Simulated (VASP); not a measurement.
# LuAs (Fm-3m) in VASP: band structure with PBEsol

Aim: the band structure of LuAs with PBEsol.

Program: VASP 6.6.1. These are calculated values, not measurements. Logs are shortened: lines on timing, memory, paths and dates and some standing lists are left out, and cuts for length are marked.

## (1) The structure

Symmetry: Fm-3m, No. 225, cubic system. Conventional cell: a = 5.610 Å, b = 5.610 Å, c = 5.610 Å, α = 90.00°, β = 90.00°, γ = 90.00°. Lu (site symmetry m-3m) is surrounded by 6 As at 2.80 Å. As (site symmetry m-3m) is surrounded by 6 Lu at 2.80 Å.

The cell is a database's computed one.

## (2) Band structure, PBEsol

INCAR reads:

```
SYSTEM = LuAs
ALGO = Fast
EDIFF = 1E-6
ENCUT = 520
GGA = PS
ISIF = 2
ISMEAR = 0
LASPH = .TRUE.
LCHARG = .FALSE.
LREAL = .FALSE.
LWAVE = .FALSE.
NBANDS = 22
NELM = 100
PREC = Accurate
SIGMA = 0.1
```

KPOINTS reads:

```
k-points
0
G
  12 12 12
  0 0 0
```

POSCAR reads:

```
LuAs
1.0
    0.0000000000      2.8048360000      2.8048360000
    2.8048360000      0.0000000000      2.8048360000
    2.8048360000      2.8048360000      0.0000000000
Lu As
1 1
Direct
    0.5000000000      0.5000000000      0.5000000000
    0.0000000000      0.0000000000      0.0000000000
```

KPOINTS_OPT reads:

```
path GXWKGLUWLK,UX
10
line-mode
reciprocal
 0.0000000000  0.0000000000  0.0000000000  G
 0.5000000000  0.0000000000  0.5000000000  X

 0.5000000000  0.0000000000  0.5000000000  X
 0.5000000000  0.2500000000  0.7500000000  W

 0.5000000000  0.2500000000  0.7500000000  W
 0.3750000000  0.3750000000  0.7500000000  K

 0.3750000000  0.3750000000  0.7500000000  K
 0.0000000000  0.0000000000  0.0000000000  G

 0.0000000000  0.0000000000  0.0000000000  G
 0.5000000000  0.5000000000  0.5000000000  L

 0.5000000000  0.5000000000  0.5000000000  L
 0.6250000000  0.2500000000  0.6250000000  U

 0.6250000000  0.2500000000  0.6250000000  U
 0.5000000000  0.2500000000  0.7500000000  W

 0.5000000000  0.2500000000  0.7500000000  W
 0.5000000000  0.5000000000  0.5000000000  L

 0.5000000000  0.5000000000  0.5000000000  L
 0.3750000000  0.3750000000  0.7500000000  K

 0.6250000000  0.2500000000  0.6250000000  U
 0.5000000000  0.0000000000  0.5000000000  X
```

Potentials or basis: VASP PAW PBE potentials, release 64 (Lu, As).

Started as:

```
> cat potpaw_PBE.64/Lu/POTCAR potpaw_PBE.64/As/POTCAR > POTCAR
> mpirun -np 1 vasp_std > vasp.out
```

OUTCAR:

```text
SYSTEM = LuAs
   EDIFF = 1E-6
   ENCUT = 520
   GGA = PS
   ISIF = 2
   ISMEAR = 0
   LASPH = .TRUE.
   LREAL = .FALSE.
   NELM = 100
   PREC = Accurate

 ion  position               nearest neighbor table
   1  0.500  0.500  0.500-   2 2.80   2 2.80   2 2.80   2 2.80   2 2.80   2 2.80
   2  0.000  0.000  0.000-   1 2.80   1 2.80   1 2.80   1 2.80   1 2.80   1 2.80

  LATTYP: Found a face centered cubic cell.
 ALAT       =     5.6096720000

  Lattice vectors:

 A1 = (   0.0000000000,   2.8048360000,   2.8048360000)
 A2 = (   2.8048360000,   0.0000000000,   2.8048360000)
 A3 = (   2.8048360000,   2.8048360000,   0.0000000000)

Analysis of symmetry for initial positions (statically):
=====================================================================
 Subroutine PRICEL returns:
 Original cell was already a primitive cell.

 Routine SETGRP: Setting up the symmetry group for a
 face centered cubic supercell.

 Subroutine GETGRP returns: Found 48 space group operations
 (whereof 48 operations were pure point group operations)
 out of a pool of 48 trial point group operations.

The static configuration has the point symmetry O_h .

Analysis of symmetry for dynamics (positions and initial velocities):
=====================================================================
 Subroutine PRICEL returns:
 Original cell was already a primitive cell.

 Routine SETGRP: Setting up the symmetry group for a
 face centered cubic supercell.

 Subroutine GETGRP returns: Found 48 space group operations
 (whereof 48 operations were pure point group operations)
 out of a pool of 48 trial point group operations.

The dynamic configuration has the point symmetry O_h .

 Subroutine INISYM returns: Found 48 space group operations
 (whereof 48 operations are pure point group operations),
 and found     1 'primitive' translations

----------------------------------------------------------------------------------------

                                     Primitive cell

  volume of cell :      44.1319

  direct lattice vectors                    reciprocal lattice vectors
     0.000000000  2.804836000  2.804836000    -0.178263542  0.178263542  0.178263542
     2.804836000  0.000000000  2.804836000     0.178263542 -0.178263542  0.178263542
     2.804836000  2.804836000  0.000000000     0.178263542  0.178263542 -0.178263542

  length of vectors
[... 81 lines left out ...]
   NELM   =    100;   NELMIN=  2; NELMDL= -5     # of ELM steps
   EDIFF  = 0.1E-05   stopping-criterion for ELM
   LREAL  =      F    real-space projection
   EDIFFG = 0.1E-04   stopping-criterion for IOM
   NSW    =      0    number of steps for IOM
   IBRION =     -1    ionic relax: 0-MD 1-quasi-New 2-CG
   NFREE  =      0    steps in history (QN), initial steepest desc. (CG)
   ISIF   =      2    stress and relaxation
   ISYM   =      2    0-nonsym 1-usesym 2-fastsym
   POTIM  = 0.5000    time-step for ionic-motion
   TEBEG  =    0.0;   TEEND  =   0.0 temperature during run
   PSTRESS=    0.0 pullay stress
   NELECT =      30.0000    total number of electrons
   NUPDOWN=      -1.0000    fix difference up-down
   EMIN   =  10.00;   EMAX   =-10.00  energy-range for DOS
   EFERMI =   0.00;   METHOD = LEGACY
   ISMEAR =     0;   SIGMA  =   0.10  broadening in eV -4-tet -1-fermi 0-gaus
   EFERMI_NEDOS =   21; number of points for ismear=-14 and -15
   IALGO  =     68    algorithm
   IMIX   =      4    mixing-type and parameters
     AMIX     =   0.40;   BMIX     =  1.00
     AMIX_MAG =   1.60;   BMIX_MAG =  1.00
  volume/ion in A,a.u.               =      22.07       148.91
  Fermi-wavevector in a.u.,A,eV,Ry     =   1.439454  2.720174 28.191648  2.072028
  Thomas-Fermi vector in A             =   2.558308
   LORBIT       =      0    0 simple, 1 ext, 2 COOP (PROOUT), +10 PAW based schemes
   GGA     = PS    functional components
   LHFCALC =     F    Hartree Fock is set to
   AEXX    =    0.0000 exact exchange contribution
   IVDW    =     0    specifies the selected vdW correction
   LEPSILON=     F    determine dielectric tensor
   LRPA    =     F    only Hartree local field effects (RPA)
 non-spin polarized calculation
 RMM-DIIS sequential band-by-band and
 Gauss-broadening in eV      SIGMA  =   0.10
  energy-cutoff  :      520.00
  volume of cell :       44.13
 maximum number of plane-waves:      1243
 NGX is ok and might be reduce to    30
   NGX = 15   NGY = 15   NGZ = 15

 number of electron      29.9999998 magnetization

 Free energy of the ion-electron system (eV)
  ---------------------------------------------------
  ext. energy  EPLUGINS =         0.00000000
  ---------------------------------------------------
  free energy    TOTEN  =       -12.98287977 eV

  energy without entropy =      -12.98198986  energy(sigma->0) =      -12.98243481

 E-fermi :   3.7750     XC(G=0): -11.0865

 val. band max:        3.7500745447   @ k =   0.5000   0.4167   0.0000
 cond. band min:       3.9084292443   @ k =   0.4167   0.3333   0.0000
 fundamental gap:      0.1583546996
 Fermi energy:         3.7749920676

 k-point     1 :       0.0000    0.0000    0.0000
  band No.  band energies     occupation
      1     -52.1416      2.00000
      2     -22.7842      2.00000
      3     -22.7842      2.00000
      4     -22.7842      2.00000
      5      -7.9398      2.00000
      6      -0.9470      2.00000
[... 589 lines left out ...]
     21      11.1464      0.00000
     22      13.4422      0.00000

 [... further k-points ...]

------------------------ aborting loop because EDIFF is reached ----------------------------------------

  FORCE on cell =-STRESS in cart. coord.  units (eV):
  Direction    XX          YY          ZZ          XY          YZ          ZX
  --------------------------------------------------------------------------------------
  -------------------------------------------------------------------------------------
  Total        0.1010435      0.1010435      0.1010435     -0.0000000     -0.0000000     -0.0000000
  in kB        3.6683158      3.6683158      3.6683158     -0.0000000     -0.0000000     -0.0000000
  external PRESSURE =       3.6683158 kB  Pullay stress =       0.0000000 kB

 VOLUME and BASIS-vectors are now :
 -----------------------------------------------------------------------------
  energy-cutoff  :      520.00
  volume of cell :       44.13
      direct lattice vectors                 reciprocal lattice vectors
     0.000000000  2.804836000  2.804836000    -0.178263542  0.178263542  0.178263542
     2.804836000  0.000000000  2.804836000     0.178263542 -0.178263542  0.178263542
     2.804836000  2.804836000  0.000000000     0.178263542  0.178263542 -0.178263542

 POSITION                                       TOTAL-FORCE (eV/Angst)
 -----------------------------------------------------------------------------------
      2.80484      2.80484      2.80484        -0.000000     -0.000000      0.000000
      0.00000      0.00000      0.00000         0.000000      0.000000      0.000000
 -----------------------------------------------------------------------------------
    total drift:                                0.000000     -0.000000      0.000000

  FREE ENERGIE OF THE ION-ELECTRON SYSTEM (eV)
  ---------------------------------------------------
  free  energy   TOTEN  =       -12.9828797657 eV

  energy  without entropy=      -12.9819898620  energy(sigma->0) =      -12.98243481
```

It took 2.1 min on 1 thread of AMD EPYC 9R14 (Zen 4), shared host; peak memory 0.24 GiB.

What came out:

* Free energy: -12.9829 eV
* Pressure: 0.4 GPa
* Band gap along the path: none (metal or under the smearing width)

Levels at the corners of the path, in eV from the Fermi level:
```csv
point,band 11,band 12,band 13,band 14,band 15,band 16,band 17,band 18,band 19,band 20
Γ,-4.63,-4.63,0.75,0.75,0.75,1.49,1.49,1.49,2.46,2.46
X,-4.65,-4.64,-3.32,-0.80,-0.80,-0.64,3.04,3.69,5.24,5.24
X,-4.65,-4.64,-3.32,-0.80,-0.80,-0.64,3.04,3.69,5.24,5.24
W,-4.64,-4.63,-2.82,-2.82,-2.74,3.10,3.10,3.48,5.25,5.60
W,-4.64,-4.63,-2.82,-2.82,-2.74,3.10,3.10,3.48,5.25,5.60
K,-4.64,-4.64,-3.24,-3.10,-1.54,1.27,4.48,4.57,5.04,5.49
K,-4.64,-4.64,-3.24,-3.10,-1.54,1.27,4.48,4.57,5.04,5.49
Γ,-4.63,-4.63,0.75,0.75,0.75,1.49,1.49,1.49,2.46,2.46
Γ,-4.63,-4.63,0.75,0.75,0.75,1.49,1.49,1.49,2.46,2.46
L,-4.64,-4.63,-4.62,-2.16,-2.16,3.83,4.29,4.29,4.35,7.47
L,-4.64,-4.63,-4.62,-2.16,-2.16,3.83,4.29,4.29,4.35,7.47
U,-4.64,-4.64,-3.24,-3.10,-1.54,1.27,4.48,4.57,5.04,5.49
U,-4.64,-4.64,-3.24,-3.10,-1.54,1.27,4.48,4.57,5.04,5.49
W,-4.64,-4.63,-2.82,-2.82,-2.74,3.10,3.10,3.48,5.25,5.60
W,-4.64,-4.63,-2.82,-2.82,-2.74,3.10,3.10,3.48,5.25,5.60
L,-4.64,-4.63,-4.62,-2.16,-2.16,3.83,4.29,4.29,4.35,7.47
L,-4.64,-4.63,-4.62,-2.16,-2.16,3.83,4.29,4.29,4.35,7.47
K,-4.64,-4.64,-3.24,-3.10,-1.54,1.27,4.48,4.57,5.04,5.49
U,-4.64,-4.64,-3.24,-3.10,-1.54,1.27,4.48,4.57,5.04,5.49
X,-4.65,-4.64,-3.32,-0.80,-0.80,-0.64,3.04,3.69,5.24,5.24
```

Caveat: the PAW data sets were made with another functional, which shifts forces and pressure a little; spin-orbit coupling is left out, which moves the levels of the heavy elements.
